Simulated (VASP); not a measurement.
# Ni3S4 (Fd-3m) in VASP: further runs

The runs below take Ni3S4 through single point, with PBEsol+U.

Everything below comes from runs of VASP 6.6.1. Logs are shortened: lines on timing, memory, paths and dates and some standing lists are left out, and cuts for length are marked.

## Step 1: The cell of the first run

Symmetry: Fd-3m, No. 227, cubic system. Conventional cell: a = 9.650 Å, b = 9.650 Å, c = 9.650 Å, α = 90.00°, β = 90.00°, γ = 90.00°. Within 2.8 Å of Ni (site symmetry -43m) lie 4 S at 2.10 Å. Within 3.2 Å of Ni (site symmetry -3m) lie 6 S at 2.41 Å. S (site symmetry 3m) has 4 Ni at 2.10 to 2.41 Å within 2.8 Å.

## Step 2: Single point, PBEsol+U, collinear spin, ferromagnetic start

The input, INCAR:

```
SYSTEM = Ni3S4
ALGO     = Normal         ! electronic algorithm
EDIFF    = 1E-6           ! SCF threshold, eV
ENCUT    = 520            ! plane-wave cutoff, eV
GGA      = PS             ! functional
ISIF     = 2              ! what is computed and relaxed
ISMEAR   = 0              ! smearing method
ISPIN    = 2              ! spin polarisation
LASPH    = .TRUE.         ! aspherical terms in the spheres
LCHARG   = .TRUE.         ! write CHGCAR
LDAU     = .TRUE.         ! DFT+U
LDAUJ    = 0 0          
LDAUL    = 2 -1           ! shell
LDAUPRINT= 1            
LDAUTYPE = 2            
LDAUU    = 2.2 0          ! U, eV
LELF     = .TRUE.         ! ELF
LMAXMIX  = 4              ! l up to which the mixer works
LORBIT   = 11             ! projections on sites
LREAL    = .FALSE.        ! projectors in reciprocal space
LVHAR    = .TRUE.       
LWAVE    = .FALSE.        ! write WAVECAR
MAGMOM   = 2 2 2 2 2 2 0 0 0 0 0 0 0 0 ! initial moments
NBANDS   = 71             ! bands
NELM     = 150            ! most SCF steps
PREC     = Accurate       ! precision mode
SIGMA    = 0.3            ! smearing width, eV
```

The input, KPOINTS:

```
k-points
0
G
  3 3 3
  0 0 0
```

The input, POSCAR:

```
Ni3S4
1.0
    0.0000000000      4.8250000000      4.8250000000
    4.8250000000      0.0000000000      4.8250000000
    4.8250000000      4.8250000000      0.0000000000
Ni S
6 8
Direct
    0.7500000000      0.7500000000      0.7500000000
    0.5000000000      0.5000000000      0.5000000000
    0.1250000000      0.1250000000      0.1250000000
    0.6250000000      0.1250000000      0.1250000000
    0.1250000000      0.1250000000      0.6250000000
    0.1250000000      0.6250000000      0.1250000000
    0.8755000000      0.8755000000      0.8755000000
    0.8765000000      0.3745000000      0.3745000000
    0.8755000000      0.8755000000      0.3735000000
    0.3745000000      0.8765000000      0.3745000000
    0.3735000000      0.8755000000      0.8755000000
    0.3745000000      0.3745000000      0.3745000000
    0.8755000000      0.3735000000      0.8755000000
    0.3745000000      0.3745000000      0.8765000000
```

Potentials or basis: VASP PAW PBE potentials, release 64 (Ni, S).

Launch:

```console
$ cat potpaw_PBE.64/Ni/POTCAR potpaw_PBE.64/S/POTCAR > POTCAR
$ mpirun -np 1 vasp_std > vasp.out
```

OUTCAR:

```text
SYSTEM = Ni3S4
   EDIFF = 1E-6
   ENCUT = 520
   GGA = PS
   ISIF = 2
   ISMEAR = 0
   ISPIN = 2
   LASPH = .TRUE.
   LORBIT = 11
   LREAL = .FALSE.
   NELM = 150
   PREC = Accurate

 ion  position               nearest neighbor table
   1  0.750  0.750  0.750-   9 2.10  11 2.10  13 2.10   7 2.10
   2  0.500  0.500  0.500-   8 2.10  10 2.10  14 2.10  12 2.10
   3  0.125  0.125  0.125-   8 2.41   9 2.41  10 2.41  11 2.41  13 2.41  14 2.41
   4  0.625  0.125  0.125-   7 2.41  12 2.41  10 2.41   9 2.41  13 2.41  14 2.41
   5  0.125  0.125  0.625-   7 2.41  12 2.41  10 2.41  11 2.41   8 2.41  13 2.41
   6  0.125  0.625  0.125-   7 2.41  12 2.41   9 2.41  11 2.41   8 2.41  14 2.41
   7  0.876  0.876  0.876-   1 2.10   4 2.41   5 2.41   6 2.41
   8  0.877  0.374  0.374-   2 2.10   3 2.41   5 2.41   6 2.41
   9  0.876  0.876  0.373-   1 2.10   3 2.41   4 2.41   6 2.41
  10  0.374  0.877  0.374-   2 2.10   3 2.41   4 2.41   5 2.41
  11  0.373  0.876  0.876-   1 2.10   3 2.41   5 2.41   6 2.41
  12  0.374  0.374  0.374-   2 2.10   4 2.41   5 2.41   6 2.41
  13  0.876  0.373  0.876-   1 2.10   3 2.41   4 2.41   5 2.41
  14  0.374  0.374  0.877-   2 2.10   3 2.41   4 2.41   6 2.41

  LATTYP: Found a face centered cubic cell.
 ALAT       =     9.6500000000

  Lattice vectors:

 A1 = (   0.0000000000,   4.8250000000,   4.8250000000)
 A2 = (   4.8250000000,   0.0000000000,   4.8250000000)
 A3 = (   4.8250000000,   4.8250000000,   0.0000000000)

Analysis of symmetry for initial positions (statically):
=====================================================================
 Subroutine PRICEL returns:
 Original cell was already a primitive cell.

 Routine SETGRP: Setting up the symmetry group for a
 face centered cubic supercell.

 Subroutine GETGRP returns: Found 48 space group operations
 (whereof 24 operations were pure point group operations)
 out of a pool of 48 trial point group operations.

The static configuration has the point symmetry T_d .
 The point group associated with its full space group is O_h .

Analysis of symmetry for dynamics (positions and initial velocities):
=====================================================================
 Subroutine PRICEL returns:
 Original cell was already a primitive cell.

 Routine SETGRP: Setting up the symmetry group for a
 face centered cubic supercell.

 Subroutine GETGRP returns: Found 48 space group operations
 (whereof 24 operations were pure point group operations)
 out of a pool of 48 trial point group operations.

The dynamic configuration has the point symmetry T_d .
 The point group associated with its full space group is O_h .

Analysis of structural, dynamic, and magnetic symmetry:
=====================================================================
 Subroutine PRICEL returns:
 Original cell was already a primitive cell.

 Routine SETGRP: Setting up the symmetry group for a
 face centered cubic supercell.

 Subroutine GETGRP returns: Found 48 space group operations
 (whereof 24 operations were pure point group operations)
 out of a pool of 48 trial point group operations.

The overall configuration has the point symmetry T_d .
 The point group associated with its full space group is O_h .

 Subroutine INISYM returns: Found 48 space group operations
 (whereof 24 operations are pure point group operations),
 and found     1 'primitive' translations

----------------------------------------------------------------------------------------

                                     Primitive cell

  volume of cell :     224.6580

  direct lattice vectors                    reciprocal lattice vectors
     0.000000000  4.825000000  4.825000000    -0.103626943  0.103626943  0.103626943
[... 130 lines left out ...]
   NGX = 25   NGY = 25   NGZ = 25

 number of electron     107.9999990 magnetization      11.9226956

atom =   1  type =  1  l = 2

 onsite density matrix

spin component  1
[... 182 lines left out ...]
[... 40 lines left out ...]
  band No.  band energies     occupation
      1      -8.6049      1.00000
      2      -6.9625      1.00000
      3      -6.8504      1.00000
      4      -6.8504      1.00000
      5      -6.8504      1.00000
      6      -6.4886      1.00000
[... 265 lines left out ...]
     65      12.1737      0.00000
     66      12.4052      0.00000
 [bands above 66 left out]

------------------------ aborting loop because EDIFF is reached ----------------------------------------

  FORCE on cell =-STRESS in cart. coord.  units (eV):
  Direction    XX          YY          ZZ          XY          YZ          ZX
  --------------------------------------------------------------------------------------
  -------------------------------------------------------------------------------------
  Total      -15.0614406    -15.0614406    -15.0614406      0.0000000      0.0000000     -0.0000000
  in kB     -107.4125796   -107.4125796   -107.4125796      0.0000000      0.0000000     -0.0000000
  external PRESSURE =    -107.4125796 kB  Pullay stress =       0.0000000 kB

 VOLUME and BASIS-vectors are now :
 -----------------------------------------------------------------------------
  energy-cutoff  :      520.00
  volume of cell :      224.66
      direct lattice vectors                 reciprocal lattice vectors
     0.000000000  4.825000000  4.825000000    -0.103626943  0.103626943  0.103626943
     4.825000000  0.000000000  4.825000000     0.103626943 -0.103626943  0.103626943
     4.825000000  4.825000000  0.000000000     0.103626943  0.103626943 -0.103626943

 POSITION                                       TOTAL-FORCE (eV/Angst)
 -----------------------------------------------------------------------------------
      7.23750      7.23750      7.23750        -0.000000     -0.000000     -0.000000
      4.82500      4.82500      4.82500        -0.000000     -0.000000     -0.000000
      1.20625      1.20625      1.20625        -0.000000     -0.000000     -0.000000
      1.20625      3.61875      3.61875        -0.000000     -0.000000     -0.000000
      3.61875      3.61875      1.20625        -0.000000     -0.000000     -0.000000
      3.61875      1.20625      3.61875        -0.000000     -0.000000     -0.000000
      8.44858      8.44858      8.44858         1.093424      1.093424      1.093424
      3.61392      6.03607      6.03607        -1.093424      1.093424      1.093424
      6.02643      6.02643      8.44858        -1.093424     -1.093424      1.093424
      6.03607      3.61392      6.03607         1.093424     -1.093424      1.093424
      8.44858      6.02643      6.02643         1.093424     -1.093424     -1.093424
      3.61392      3.61392      3.61392        -1.093424     -1.093424     -1.093424
      6.02643      8.44858      6.02643        -1.093424      1.093424     -1.093424
      6.03607      6.03607      3.61392         1.093424      1.093424     -1.093424
 -----------------------------------------------------------------------------------
    total drift:                                0.000000      0.000000      0.000000

  FREE ENERGIE OF THE ION-ELECTRON SYSTEM (eV)
  ---------------------------------------------------
  free  energy   TOTEN  =       -68.2640284593 eV

  energy  without entropy=      -67.8457091068  energy(sigma->0) =      -68.05486878

 total charge

# of ion       s       p       d       tot
------------------------------------------
    1        0.523   0.672   8.516   9.711
    2        0.523   0.672   8.516   9.711
    3        0.393   0.432   8.331   9.156
    4        0.393   0.432   8.331   9.156
    5        0.393   0.432   8.331   9.156
    6        0.393   0.432   8.331   9.156
    7        1.347   2.251   0.000   3.598
    8        1.347   2.251   0.000   3.598
    9        1.347   2.251   0.000   3.598
   10        1.347   2.251   0.000   3.598
   11        1.347   2.251   0.000   3.598
   12        1.347   2.251   0.000   3.598
   13        1.347   2.251   0.000   3.598
   14        1.347   2.251   0.000   3.598
--------------------------------------------------
tot         13.395  21.078  50.359  84.832

 magnetization (x)

# of ion       s       p       d       tot
------------------------------------------
    1        0.007  -0.013  -0.312  -0.319
    2        0.007  -0.013  -0.312  -0.319
    3        0.000  -0.003   0.629   0.627
    4        0.000  -0.003   0.629   0.627
    5        0.000  -0.003   0.629   0.627
    6        0.000  -0.003   0.629   0.627
    7        0.007  -0.011   0.000  -0.004
    8        0.007  -0.011   0.000  -0.004
    9        0.007  -0.011   0.000  -0.004
   10        0.007  -0.011   0.000  -0.004
   11        0.007  -0.011   0.000  -0.004
   12        0.007  -0.011   0.000  -0.004
   13        0.007  -0.011   0.000  -0.004
   14        0.007  -0.011   0.000  -0.004
--------------------------------------------------
tot          0.070  -0.129   1.892   1.833
```

Wall time 5.9 min (1 thread of Intel Xeon Platinum 8375C at 2.90GHz (Ice Lake), shared host); peak memory 0.53 GiB.

Results:

```
Free energy                                           : -68.2640 eV
Pressure                                              : -10.7 GPa
Largest force                                         : 1.894 eV/Å
Net moment                                            : 1.81 μB per cell
Site moments                                          : Ni -0.32, +0.63 (each value once); S -0.00 μB
Valence electrons inside the program's atomic spheres : Ni 9.71, 9.16 (each value once); S 3.60
```

Forces in eV/Å, atoms in the order of the input:
```
Ni   0.000  0.000  0.000
Ni   0.000  0.000  0.000
Ni   0.000  0.000  0.000
Ni   0.000  0.000  0.000
Ni   0.000  0.000  0.000
Ni   0.000  0.000  0.000
S    1.093  1.093  1.093
S   -1.093  1.093  1.093
S   -1.093 -1.093  1.093
S    1.093 -1.093  1.093
S    1.093 -1.093 -1.093
S   -1.093 -1.093 -1.093
S   -1.093  1.093 -1.093
S    1.093  1.093 -1.093
```

Levels at points of the mesh, in eV from the Fermi level:
Spin up:
| k point | band 50 | band 51 | band 52 | band 53 | band 54 | band 55 | band 56 | band 57 | band 58 | band 59 |
| --- | --- | --- | --- | --- | --- | --- | --- | --- | --- | --- |
| (0.00, 0.00, 0.00) | -1.95 | -1.95 | 0.69 | 0.69 | 0.69 | 0.85 | 0.85 | 0.85 | 1.16 | 1.16 |
Spin down:
```tsv
k point	band 49	band 50	band 51	band 52	band 53	band 54	band 55	band 56
(0.00, 0.00, 0.00)	-1.37	-1.37	-1.37	0.67	0.67	0.67	1.35	1.35
```

Eigenvalues of the final occupation matrices:
```
    site  spin  trace               eigenvalues
site 1 d     1   4.12  0.79 0.79 0.79 0.88 0.88
site 1 d     2   4.43  0.87 0.87 0.87 0.90 0.90
site 2 d     1   4.12  0.79 0.79 0.79 0.88 0.88
site 2 d     2   4.43  0.87 0.87 0.87 0.90 0.90
site 3 d     1   4.49  0.84 0.84 0.94 0.94 0.94
site 3 d     2   3.86  0.53 0.53 0.93 0.94 0.94
site 4 d     1   4.49  0.84 0.84 0.94 0.94 0.94
site 4 d     2   3.86  0.53 0.53 0.93 0.94 0.94
site 5 d     1   4.49  0.84 0.84 0.94 0.94 0.94
site 5 d     2   3.86  0.53 0.53 0.93 0.94 0.94
site 6 d     1   4.49  0.84 0.84 0.94 0.94 0.94
site 6 d     2   3.86  0.53 0.53 0.93 0.94 0.94
```

Caveat: the k points lie up to 0.38 Å⁻¹ apart; so wide a smearing shifts energies and pressures; the PAW data sets were made with another functional, which shifts forces and pressure a little. The state reached can hang on the start; a lower one may exist.

## Step 3: Single point, PBEsol+U, collinear spin, ferromagnetic start

The input, INCAR:

```
SYSTEM = Ni3S4
PREC = Accurate
ENCUT = 520
EDIFF = 1E-6
ISMEAR = -1
SIGMA = 0.3
LREAL = .False.
LASPH = .True.
NELM = 150
ALGO = Normal
ISIF = 2
LWAVE = .False.
LCHARG = .False.
ISPIN = 2
MAGMOM = 2 2 2 2 2 2 0 0 0 0 0 0 0 0
LORBIT = 11
LMAXMIX = 4
LDAU = .True.
LDAUTYPE = 2
LDAUL = 2 -1
LDAUU = 2.2 0
LDAUJ = 0 0
LDAUPRINT = 1
GGA = PS
NBANDS = 71
```

The input, KPOINTS:

```
regular mesh
0
Gamma
  3 3 3
  0 0 0
```

POSCAR is that of step 2.

Potentials or basis: VASP PAW PBE potentials, release 64 (Ni, S).

Launch:

```console
$ cat potpaw_PBE.64/Ni/POTCAR potpaw_PBE.64/S/POTCAR > POTCAR
$ mpirun -np 1 vasp_std > vasp.out
```

Run time: 6.3 min. Hardware: 1 thread of Intel Xeon Platinum 8375C at 2.90GHz (Ice Lake), shared host; peak memory 0.53 GiB.

It converged, with:

```
Free energy                                           : -69.4384 eV
Pressure                                              : -10.7 GPa
Largest force                                         : 1.885 eV/Å
Net moment                                            : 1.06 μB per cell
Site moments                                          : Ni -0.12, +0.32 (each value once); S +0.00 μB
Valence electrons inside the program's atomic spheres : Ni 9.71, 9.17 (each value once); S 3.60
```

Forces on the atoms (eV/Å):
```
Ni   0.000  0.000  0.000
Ni   0.000  0.000  0.000
Ni   0.000  0.000  0.000
Ni   0.000  0.000  0.000
Ni   0.000  0.000  0.000
Ni   0.000  0.000  0.000
S    1.088  1.088  1.088
S   -1.088  1.088  1.088
S   -1.088 -1.088  1.088
S    1.088 -1.088  1.088
S    1.088 -1.088 -1.088
S   -1.088 -1.088 -1.088
S   -1.088  1.088 -1.088
S    1.088  1.088 -1.088
```

Levels at points of the mesh, in eV from the Fermi level:
Spin up:
```csv
k point,band 50,band 51,band 52,band 53,band 54,band 55,band 56,band 57
"(0.00, 0.00, 0.00)",-1.82,-1.82,0.79,0.79,0.79,0.85,0.85,0.85
```
Spin down:
```
           k point  band 51  band 52  band 53  band 54  band 55  band 56
(0.00, 0.00, 0.00)    -1.47     0.72     0.72     0.72     1.18     1.18
```

Eigenvalues of the final occupation matrices:
| site | spin | trace | eigenvalues |
| --- | --- | --- | --- |
| site 1 d | 1 | 4.22 | 0.81 0.81 0.81 0.89 0.89 |
| site 1 d | 2 | 4.34 | 0.85 0.85 0.85 0.90 0.90 |
| site 2 d | 1 | 4.22 | 0.81 0.81 0.81 0.89 0.89 |
| site 2 d | 2 | 4.34 | 0.85 0.85 0.85 0.90 0.90 |
| site 3 d | 1 | 4.35 | 0.78 0.78 0.93 0.93 0.93 |
| site 3 d | 2 | 4.03 | 0.62 0.62 0.93 0.93 0.93 |
| site 4 d | 1 | 4.35 | 0.78 0.78 0.93 0.93 0.93 |
| site 4 d | 2 | 4.03 | 0.62 0.62 0.93 0.93 0.93 |
| site 5 d | 1 | 4.35 | 0.78 0.78 0.93 0.93 0.93 |
| site 5 d | 2 | 4.03 | 0.62 0.62 0.93 0.93 0.93 |
| site 6 d | 1 | 4.35 | 0.78 0.78 0.93 0.93 0.93 |
| site 6 d | 2 | 4.03 | 0.62 0.62 0.93 0.93 0.93 |

Caveat: the k points lie up to 0.38 Å⁻¹ apart; so wide a smearing shifts energies and pressures; the PAW data sets were made with another functional, which shifts forces and pressure a little.

## Step 4: Single point, PBEsol+U, collinear spin, ferromagnetic start

The input, INCAR:

```
PREC = Accurate
ENCUT = 520
EDIFF = 1E-6
ISMEAR = -1
SIGMA = 0.03
LREAL = F
LASPH = T
NELM = 150
ALGO = Normal
ISIF = 2
LWAVE = F
LCHARG = F
ISPIN = 2
MAGMOM = 2 2 2 2 2 2 0 0 0 0 0 0 0 0
LORBIT = 11
LMAXMIX = 4
LDAU = T
LDAUTYPE = 2
LDAUL = 2 -1
LDAUU = 2.2 0
LDAUJ = 0 0
LDAUPRINT = 1
GGA = PS
NBANDS = 71
```

The input, KPOINTS:

```
regular mesh
0
Gamma
  2 2 2
```

POSCAR is that of step 3.

Launch:

```console
$ cat potpaw_PBE.64/Ni/POTCAR potpaw_PBE.64/S/POTCAR > POTCAR
$ mpirun -np 1 vasp_std > vasp.out
```

Run time: 2.5 min. Hardware: 1 thread of Intel Xeon 6975P-C (Granite Rapids), shared host; peak memory 0.52 GiB.

The run converged. Its results:

- Free energy: -68.2740 eV
- Pressure: -11.6 GPa
- Largest force: 2.159 eV/Å
- Net moment: 0.95 μB per cell
- Site moments: Ni -0.24, +0.47 (each value once); S -0.03 μB
- Valence electrons inside the program's atomic spheres: Ni 9.72, 9.16 (each value once); S 3.59

Forces on the atoms (eV/Å):
```
Ni   0.000  0.000  0.000
Ni   0.000  0.000  0.000
Ni   0.000  0.000  0.000
Ni   0.000  0.000  0.000
Ni   0.000  0.000  0.000
Ni   0.000  0.000  0.000
S    1.246  1.246  1.246
S   -1.246  1.246  1.246
S   -1.246 -1.246  1.246
S    1.246 -1.246  1.246
S    1.246 -1.246 -1.246
S   -1.246 -1.246 -1.246
S   -1.246  1.246 -1.246
S    1.246  1.246 -1.246
```

Levels at points of the mesh, in eV from the Fermi level:
Spin up:
```csv
k point,band 52,band 53,band 54,band 55,band 56,band 57,band 58,band 59
"(0.00, 0.00, 0.00)",0.93,0.93,0.93,1.01,1.01,1.01,1.37,1.37
"(0.50, 0.00, 0.00)",-0.49,-0.45,-0.06,-0.06,0.11,0.11,0.33,0.96
"(0.50, 0.50, 0.00)",-0.72,-0.43,-0.43,-0.01,-0.01,0.42,0.42,1.11
```
Spin down:
```tsv
k point	band 51	band 52	band 53	band 54	band 55	band 56	band 57	band 58
(0.00, 0.00, 0.00)	-1.27	0.84	0.84	0.84	1.38	1.38	1.38	1.73
(0.50, 0.00, 0.00)	-0.60	-0.60	-0.07	-0.07	0.45	0.71	0.71	0.85
(0.50, 0.50, 0.00)	-0.54	-0.54	-0.34	-0.34	0.44	0.44	0.50	0.50
```

Eigenvalues of the final occupation matrices:
```tsv
site	spin	trace	eigenvalues
site 1 d	1	4.17	0.80 0.80 0.80 0.89 0.89
site 1 d	2	4.40	0.86 0.86 0.86 0.91 0.91
site 2 d	1	4.17	0.80 0.80 0.80 0.89 0.89
site 2 d	2	4.40	0.86 0.86 0.86 0.91 0.91
site 3 d	1	4.41	0.80 0.80 0.94 0.94 0.94
site 3 d	2	3.95	0.56 0.56 0.94 0.94 0.94
site 4 d	1	4.41	0.80 0.80 0.94 0.94 0.94
site 4 d	2	3.95	0.56 0.56 0.94 0.94 0.94
site 5 d	1	4.41	0.80 0.80 0.94 0.94 0.94
site 5 d	2	3.95	0.56 0.56 0.94 0.94 0.94
site 6 d	1	4.41	0.80 0.80 0.94 0.94 0.94
site 6 d	2	3.95	0.56 0.56 0.94 0.94 0.94
```

Caveat: the k points lie up to 0.56 Å⁻¹ apart; the PAW data sets were made with another functional, which shifts forces and pressure a little. The state reached can hang on the start; a lower one may exist.

## Step 5: The runs side by side

| k mesh | smearing | gap on the mesh (eV) | pressure (GPa) | moment (μB) | largest force (eV/Å) |
| --- | --- | --- | --- | --- | --- |
| 3 × 3 × 3 | gaussian 0.3 eV | none | -10.7 | 1.81 | 1.89 |
| 3 × 3 × 3 | fermi-dirac 0.3 eV | none | -10.7 | 1.06 | 1.88 |
| 2 × 2 × 2 | fermi-dirac 0.03 eV | none | -11.6 | 0.95 | 2.16 |

Alike in all rows: task single point; level PBEsol+U; potentials or basis VASP PAW PBE potentials, release 64 (Ni, S); spin collinear, ferromagnetic start; Ni d U = 2.2 eV; cell as given; cutoff (eV) 520.

Caveats: all runs use coarse meshes; the PAW data sets were made with another functional, which shifts forces and pressure a little; so wide a smearing shifts energies and pressures (at least some runs).

Absolute energies hang on the potentials; compare differences alone.
